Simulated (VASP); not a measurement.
# GdSi2Rh2 with LDA + U: from relaxation to properties, part 6 of 9

What structure and properties does LDA + U give GdSi2Rh2, and how near are they to the measured ones? The start is a computed cell from the Materials Project.

VASP 6.6.1; LDA, DFT+U (Gd f 7 eV, Rh d 4 eV), spin-polarised from a ferromagnetic start; plane waves and PAW (Gd, Si, Rh_pv).

Still holding for the runs below: The cell holds one magnetic atom, so no antiferromagnetic order fits into it. Experiment finds antiferromagnetic order in this phase (below 107 K, arxiv:1612.00781), so this ferromagnetic run describes another state. A U on the itinerant d states of such a compound is hard to justify; it moves the bands at the Fermi level and favours large moments.

So far, moment of the cell, from the last line of the log (μB): step 3 (relaxing cell and atoms (LDA + U)) 7.24. The relaxed cell has a = 3.984, c = 9.850 Å (conventional setting).

## 7. Density of states (LDA + U)

A density of states needs more k-points than a total energy; ISMEAR = -5 takes tetrahedra, and LORBIT projects the states on the PAW spheres. The mesh is finer than in the run before.

Contents of INCAR:

```
SYSTEM = GdSi2Rh2
PREC = Accurate
ENCUT = 450
EDIFF = 1E-06
NELM = 150
ISMEAR = -5
SIGMA = 0.2
LREAL = .FALSE.
ALGO = Normal
GGA = CA
NBANDS = 46
ISPIN = 2
MAGMOM = 6.936 -0.004 -0.004 0.01 0.01
LDAU = .TRUE.
LDAUTYPE = 2
LDAUL = 3 -1 2
LDAUU = 7 0 4
LDAUJ = 0 0 0
LDAUPRINT = 1
LASPH = .TRUE.
LMAXMIX = 6
AMIX = 0.2
BMIX = 1E-04
AMIX_MAG = 0.8
BMIX_MAG = 1E-04
LORBIT = 11
LWAVE = .FALSE.
LCHARG = .FALSE.
KPAR = 4
NEDOS = 2001
```

Contents of POSCAR:

```
GdSi2Rh2
1.0
   -1.9920775100      1.9920775100      4.9248211140
    1.9920775100     -1.9920775100      4.9248211140
    1.9920775100      1.9920775100     -4.9248211140
Gd Si Rh
1 2 2
Direct
    0.0000000000      0.0000000000      0.0000000000
    0.6239707304      0.6239707304      0.0000000000
    0.3760292696      0.3760292696      0.0000000000
    0.7500000000      0.2500000000      0.5000000000
    0.2500000000      0.7500000000      0.5000000000
```

Contents of KPOINTS:

```
Automatic mesh
0
Gamma
10 10 10
0 0 0
```

The projector-augmented-wave data sets are Gd, Si and Rh_pv (PBE family, release 64).

Started as:

```
> mpirun -np 4 vasp_std
```

Log:

```text
[... set-up lines as in an earlier step ...]
 entering main loop
       N       E                     dE             d eps       ncg     rms          rms(c)
DAV:   1     0.462579977968E+03    0.46258E+03   -0.23711E+04 30342   0.483E+03
DAV:   2     0.875425569999E+01   -0.45383E+03   -0.41488E+03 29500   0.751E+02
DAV:   3    -0.308442782625E+02   -0.39599E+02   -0.38290E+02 29106   0.140E+02
DAV:   4    -0.341330059370E+02   -0.32887E+01   -0.32636E+01 36314   0.248E+01
DAV:   5    -0.343088779233E+02   -0.17587E+00   -0.17571E+00 29886   0.686E+00    0.483E+01
DAV:   6    -0.385898907420E+02   -0.42810E+01   -0.51204E+00 26948   0.934E+01    0.380E+01
DAV:   7    -0.388555503450E+02   -0.26566E+00   -0.15619E+00 31070   0.251E+01    0.363E+01
DAV:   8    -0.388548576995E+02    0.69265E-03   -0.26208E-01 31640   0.309E+00    0.283E+01
DAV:   9    -0.388518129505E+02    0.30447E-02   -0.10907E-01 30974   0.448E+00    0.150E+01
DAV:  10    -0.388671813961E+02   -0.15368E-01   -0.56960E-02 30782   0.265E+00    0.342E+00
DAV:  11    -0.388663218048E+02    0.85959E-03   -0.72588E-03 31722   0.749E-01    0.188E+00
DAV:  12    -0.388668906442E+02   -0.56884E-03   -0.79410E-04 31934   0.204E-01    0.134E+00
DAV:  13    -0.388668310162E+02    0.59628E-04   -0.12212E-03 28490   0.482E-01    0.443E-01
DAV:  14    -0.388668524980E+02   -0.21482E-04   -0.23332E-04 32748   0.181E-01    0.980E-02
DAV:  15    -0.388668539987E+02   -0.15007E-05   -0.61482E-05 32906   0.653E-02    0.109E-01
DAV:  16    -0.388668624038E+02   -0.84051E-05   -0.13241E-05 33806   0.402E-02    0.454E-02
DAV:  17    -0.388668672327E+02   -0.48288E-05   -0.39489E-06 25618   0.133E-02    0.276E-02
DAV:  18    -0.388668680020E+02   -0.76927E-06   -0.96900E-07 13572   0.117E-02
   1 F= -.38866868E+02 E0= -.38866868E+02  d E =0.000000E+00  mag=     7.2174
 -----------------------------------------------------------------------------
|                                                                             |
|           W    W    AA    RRRRR   N    N  II  N    N   GGGG   !!!           |
|           W    W   A  A   R    R  NN   N  II  NN   N  G    G  !!!           |
|           W    W  A    A  R    R  N N  N  II  N N  N  G       !!!           |
|           W WW W  AAAAAA  RRRRR   N  N N  II  N  N N  G  GGG   !            |
|           WW  WW  A    A  R   R   N   NN  II  N   NN  G    G                |
|           W    W  A    A  R    R  N    N  II  N    N   GGGG   !!!           |
|                                                                             |
|     Tetrahedron method does not include variations of the Fermi             |
|     occupations, so forces and stress will be inaccurate. We suggest        |
|     using a different smearing scheme ISMEAR = 1 or 2 for metals in         |
|     relaxations.                                                            |
|                                                                             |
 -----------------------------------------------------------------------------
```

Elapsed: 5 min, on 4 MPI ranks of Intel Xeon Platinum 8259CL at 2.50GHz (Skylake/Cascade Lake), shared host; peak memory 2.2 GiB.

OUTCAR, selected parts (step 7):

```text
   k-points           NKPTS =    102   k-points in BZ     NKDIM =    102   number of bands    NBANDS=     46

   NELECT =      56.0000    total number of electrons

atom =   1  type =  1  l = 3

 onsite density matrix

spin component  1

  0.9902  0.0000  0.0002 -0.0000  0.0000 -0.0000  0.0000
  0.0000  0.9905 -0.0000  0.0000 -0.0000 -0.0000 -0.0000
  0.0002 -0.0000  0.9908 -0.0000 -0.0000 -0.0000 -0.0000
 -0.0000  0.0000 -0.0000  0.9911  0.0000  0.0000  0.0000
  0.0000 -0.0000 -0.0000  0.0000  0.9908  0.0000 -0.0002
 -0.0000 -0.0000 -0.0000  0.0000  0.0000  0.9910 -0.0000
  0.0000 -0.0000 -0.0000  0.0000 -0.0002 -0.0000  0.9902

spin component  2

  0.0028 -0.0000 -0.0007  0.0000  0.0000  0.0000 -0.0000
 -0.0000  0.0030  0.0000  0.0000 -0.0000  0.0000  0.0000
 -0.0007  0.0000  0.0040 -0.0000  0.0000  0.0000  0.0000
  0.0000  0.0000 -0.0000  0.0031 -0.0000 -0.0000  0.0000
  0.0000 -0.0000  0.0000 -0.0000  0.0040 -0.0000  0.0007
  0.0000  0.0000  0.0000 -0.0000 -0.0000  0.0045  0.0000
 -0.0000  0.0000  0.0000  0.0000  0.0007  0.0000  0.0028

 occupancies and eigenvectors

  o =  0.0025  v =  0.0000  0.0000  0.0000  0.0000  0.0000  0.0000  0.0000 -0.0000 -0.0000 -0.0000 -0.0000 -0.4212 -0.0000  0.9070      0.0000  0.0000  0.0000  0.0000  0.0000  0.0000  0.0000  0.0000  0.0000  0.0000  0.0000  0.0000  0.0000  0.0000
  o =  0.0025  v =  0.0000  0.0000  0.0000  0.0000  0.0000  0.0000  0.0000  0.9070 -0.0000  0.4212 -0.0000 -0.0000 -0.0000  0.0000      0.0000  0.0000  0.0000  0.0000  0.0000  0.0000  0.0000  0.0000  0.0000  0.0000  0.0000  0.0000  0.0000  0.0000
  o =  0.0030  v =  0.0000  0.0000  0.0000  0.0000  0.0000  0.0000  0.0000 -0.0000 -1.0000  0.0000 -0.0000  0.0000  0.0000 -0.0000      0.0000  0.0000  0.0000  0.0000  0.0000  0.0000  0.0000  0.0000  0.0000  0.0000  0.0000  0.0000  0.0000  0.0000
  o =  0.0031  v =  0.0000  0.0000  0.0000  0.0000  0.0000  0.0000  0.0000 -0.0000  0.0000 -0.0000 -1.0000  0.0000 -0.0000  0.0000      0.0000  0.0000  0.0000  0.0000  0.0000  0.0000  0.0000  0.0000  0.0000  0.0000  0.0000  0.0000  0.0000  0.0000
  o =  0.0043  v =  0.0000  0.0000  0.0000  0.0000  0.0000  0.0000  0.0000  0.0001 -0.0000 -0.0001  0.0000  0.9070 -0.0000  0.4212      0.0000  0.0000  0.0000  0.0000  0.0000  0.0000  0.0000  0.0000  0.0000  0.0000  0.0000  0.0000  0.0000  0.0000
  o =  0.0043  v =  0.0000  0.0000  0.0000  0.0000  0.0000  0.0000  0.0000  0.4212 -0.0000 -0.9070  0.0000 -0.0001  0.0000 -0.0001      0.0000  0.0000  0.0000  0.0000  0.0000  0.0000  0.0000  0.0000  0.0000  0.0000  0.0000  0.0000  0.0000  0.0000
  o =  0.0045  v =  0.0000  0.0000  0.0000  0.0000  0.0000  0.0000  0.0000  0.0000 -0.0000 -0.0000  0.0000 -0.0000 -1.0000 -0.0000      0.0000  0.0000  0.0000  0.0000  0.0000  0.0000  0.0000  0.0000  0.0000  0.0000  0.0000  0.0000  0.0000  0.0000
  o =  0.9901  v =  0.9517  0.0000 -0.3071  0.0000 -0.0000  0.0000 -0.0001  0.0000  0.0000  0.0000  0.0000  0.0000  0.0000  0.0000      0.0000  0.0000  0.0000  0.0000  0.0000  0.0000  0.0000  0.0000  0.0000  0.0000  0.0000  0.0000  0.0000  0.0000
  o =  0.9901  v =  0.0001  0.0000 -0.0000 -0.0000  0.3071 -0.0000  0.9517  0.0000  0.0000  0.0000  0.0000  0.0000  0.0000  0.0000      0.0000  0.0000  0.0000  0.0000  0.0000  0.0000  0.0000  0.0000  0.0000  0.0000  0.0000  0.0000  0.0000  0.0000
  o =  0.9905  v =  0.0000 -1.0000  0.0000 -0.0000 -0.0000 -0.0000  0.0000  0.0000  0.0000  0.0000  0.0000  0.0000  0.0000  0.0000      0.0000  0.0000  0.0000  0.0000  0.0000  0.0000  0.0000  0.0000  0.0000  0.0000  0.0000  0.0000  0.0000  0.0000
  o =  0.9909  v = -0.0002 -0.0000 -0.0006  0.0000  0.9517 -0.0000 -0.3071  0.0000  0.0000  0.0000  0.0000  0.0000  0.0000  0.0000      0.0000  0.0000  0.0000  0.0000  0.0000  0.0000  0.0000  0.0000  0.0000  0.0000  0.0000  0.0000  0.0000  0.0000
[...]
0.0000 -0.0000 -0.0000  0.0000  0.8244

spin component  2

  0.6343 -0.0000  0.0000 -0.0000  0.0000
 -0.0000  0.7877 -0.0000 -0.0000 -0.0000
  0.0000 -0.0000  0.7377  0.0000 -0.0000
 -0.0000 -0.0000  0.0000  0.7877  0.0000
  0.0000 -0.0000 -0.0000  0.0000  0.8258

 occupancies and eigenvectors

  o =  0.6343  v =  0.0000  0.0000  0.0000  0.0000  0.0000  1.0000  0.0000  0.0000  0.0000  0.0000      0.0000  0.0000  0.0000  0.0000  0.0000  0.0000  0.0000  0.0000  0.0000  0.0000
  o =  0.6404  v =  1.0000  0.0000  0.0000  0.0000  0.0000  0.0000  0.0000  0.0000  0.0000  0.0000      0.0000  0.0000  0.0000  0.0000  0.0000  0.0000  0.0000  0.0000  0.0000  0.0000
  o =  0.7322  v =  0.0000  0.0000 -1.0000  0.0000 -0.0000  0.0000  0.0000  0.0000  0.0000  0.0000      0.0000  0.0000  0.0000  0.0000  0.0000  0.0000  0.0000  0.0000  0.0000  0.0000
  o =  0.7377  v =  0.0000  0.0000  0.0000  0.0000  0.0000  0.0000  0.0000  1.0000  0.0000  0.0000      0.0000  0.0000  0.0000  0.0000  0.0000  0.0000  0.0000  0.0000  0.0000  0.0000
  o =  0.7877  v =  0.0000  0.0000  0.0000  0.0000  0.0000  0.0000 -0.4308  0.0000 -0.9025  0.0000      0.0000  0.0000  0.0000  0.0000  0.0000  0.0000  0.0000  0.0000  0.0000  0.0000
  o =  0.7877  v =  0.0000  0.0000  0.0000  0.0000  0.0000  0.0000 -0.9025 -0.0000  0.4308  0.0000      0.0000  0.0000  0.0000  0.0000  0.0000  0.0000  0.0000  0.0000  0.0000  0.0000
  o =  0.7905  v =  0.0000  0.8672  0.0000  0.4980 -0.0000  0.0000  0.0000  0.0000  0.0000  0.0000      0.0000  0.0000  0.0000  0.0000  0.0000  0.0000  0.0000  0.0000  0.0000  0.0000
  o =  0.7905  v =  0.0000  0.4980 -0.0000 -0.8672  0.0000  0.0000  0.0000  0.0000  0.0000  0.0000      0.0000  0.0000  0.0000  0.0000  0.0000  0.0000  0.0000  0.0000  0.0000  0.0000
  o =  0.8244  v =  0.0000 -0.0000  0.0000 -0.0000 -1.0000  0.0000  0.0000  0.0000  0.0000  0.0000      0.0000  0.0000  0.0000  0.0000  0.0000  0.0000  0.0000  0.0000  0.0000  0.0000
  o =  0.8258  v =  0.0000  0.0000  0.0000  0.0000  0.0000  0.0000 -0.0000  0.0000  0.0000 -1.0000      0.0000  0.0000  0.0000  0.0000  0.0000  0.0000  0.0000  0.0000  0.0000  0.0000

 E-fermi :   8.8641

 spin component 1
 k-point     1 :       0.0000    0.0000    0.0000
  band No.  band energies     occupation
    ...
     28       6.9000      1.00000
     29       6.9433      1.00000
     30       7.8815      1.00000
     31       7.8815      1.00000
     32       8.0416      1.00000
     33       9.0053      0.00000
     34      11.3043      0.00000
     35      11.3043      0.00000
     36      11.4970      0.00000
     37      12.8894      0.00000
    ...

 k-point     2 :       0.1000    0.0000   -0.0000
  band No.  band energies     occupation
    ...
     28       6.8415      1.00000
     29       6.9882      1.00000
     30       7.6365      1.00000
     31       7.7892      1.00000
     32       8.0864      1.00000
     33       9.2148      0.00000
     34      10.4592      0.00000
     35      11.0380      0.00000
     36      12.5346      0.00000
     37      13.1215      0.00000
    ...

  Total       -0.0623891     -0.0623891      0.1263686      0.0000000     -0.0000000      0.0000000
  in kB       -1.2786637     -1.2786637      2.5899221      0.0000000     -0.0000000      0.0000000
  external PRESSURE =       0.0108649 kB  Pullay stress =       0.0000000 kB

 POSITION                                       TOTAL-FORCE (eV/Angst)
 -----------------------------------------------------------------------------------
      0.00000      0.00000      0.00000         0.000000      0.000000      0.000000
      0.00000      0.00000      6.14589         0.000000      0.000000      0.010338
      0.00000      0.00000      3.70375        -0.000000     -0.000000     -0.010338
     -0.00000      1.99208      2.46241         0.000000      0.000000     -0.000000
      1.99208     -0.00000      2.46241         0.000000      0.000000      0.000000
 -----------------------------------------------------------------------------------
    total drift:                                0.000000     -0.000000     -0.000000

  FREE ENERGIE OF THE ION-ELECTRON SYSTEM (eV)
  ---------------------------------------------------
  free  energy   TOTEN  =       -38.8668680020 eV

  energy  without entropy=      -38.8668680020  energy(sigma->0) =      -38.86686800

 magnetization (x)
# of ion       s       p       d       f       tot
--------------------------------------------------
    1       -0.002  -0.061   0.092   6.905   6.935
    2       -0.004  -0.001   0.000   0.000  -0.005
    3       -0.004  -0.001   0.000   0.000  -0.005
    4       -0.002   0.000   0.005   0.000   0.002
    5       -0.002   0.000   0.005   0.000   0.002
--------------------------------------------------
tot         -0.015  -0.062   0.102   6.905   6.930

[... 6 parts as in an earlier step ...]

[... 15 further parts left out ...]
```

Flat bands give spikes narrower than the energy grid here, so the curve is not tabled. With tetrahedra the forces and stress of a metal are not exact derivatives of the energy.

Numbers from this step:

```
irreducible k-points                              : 102
free energy (TOTEN)                               : -38.87 eV
Fermi energy                                      : 8.864 eV
pressure                                          : 0.001086 GPa
moment of the cell, from the last line of the log : 7.217 μB
DOS at the Fermi level                            : 1.775 states/eV/cell
```

The finer mesh and the other smearing move the Fermi level by -0.03 eV from the 7×7×7 run, a small shift, which tests the Fermi level alone.

(Part 6 of 9 ends here.)

[Lines on the potential files, build, host, timing and source positions are cut from VASP's logs without a mark.]

[Logs are printed without paths, hosts, clocks, repeated set-up lines and the standing remarks that a program may print on its own settings, such as how far it seeks lower states.]

[Hosts, paths, dates, database ids (printed as entryN), source tags and the programs' standing remarks are cut or masked in the printed files.]

[A measured line is paired with the nearest computed mode of its activity, which favours agreement.]

[In band tables of VASP the shares of atoms and orbitals are scaled to a sum of 1 inside the atoms' spheres.]
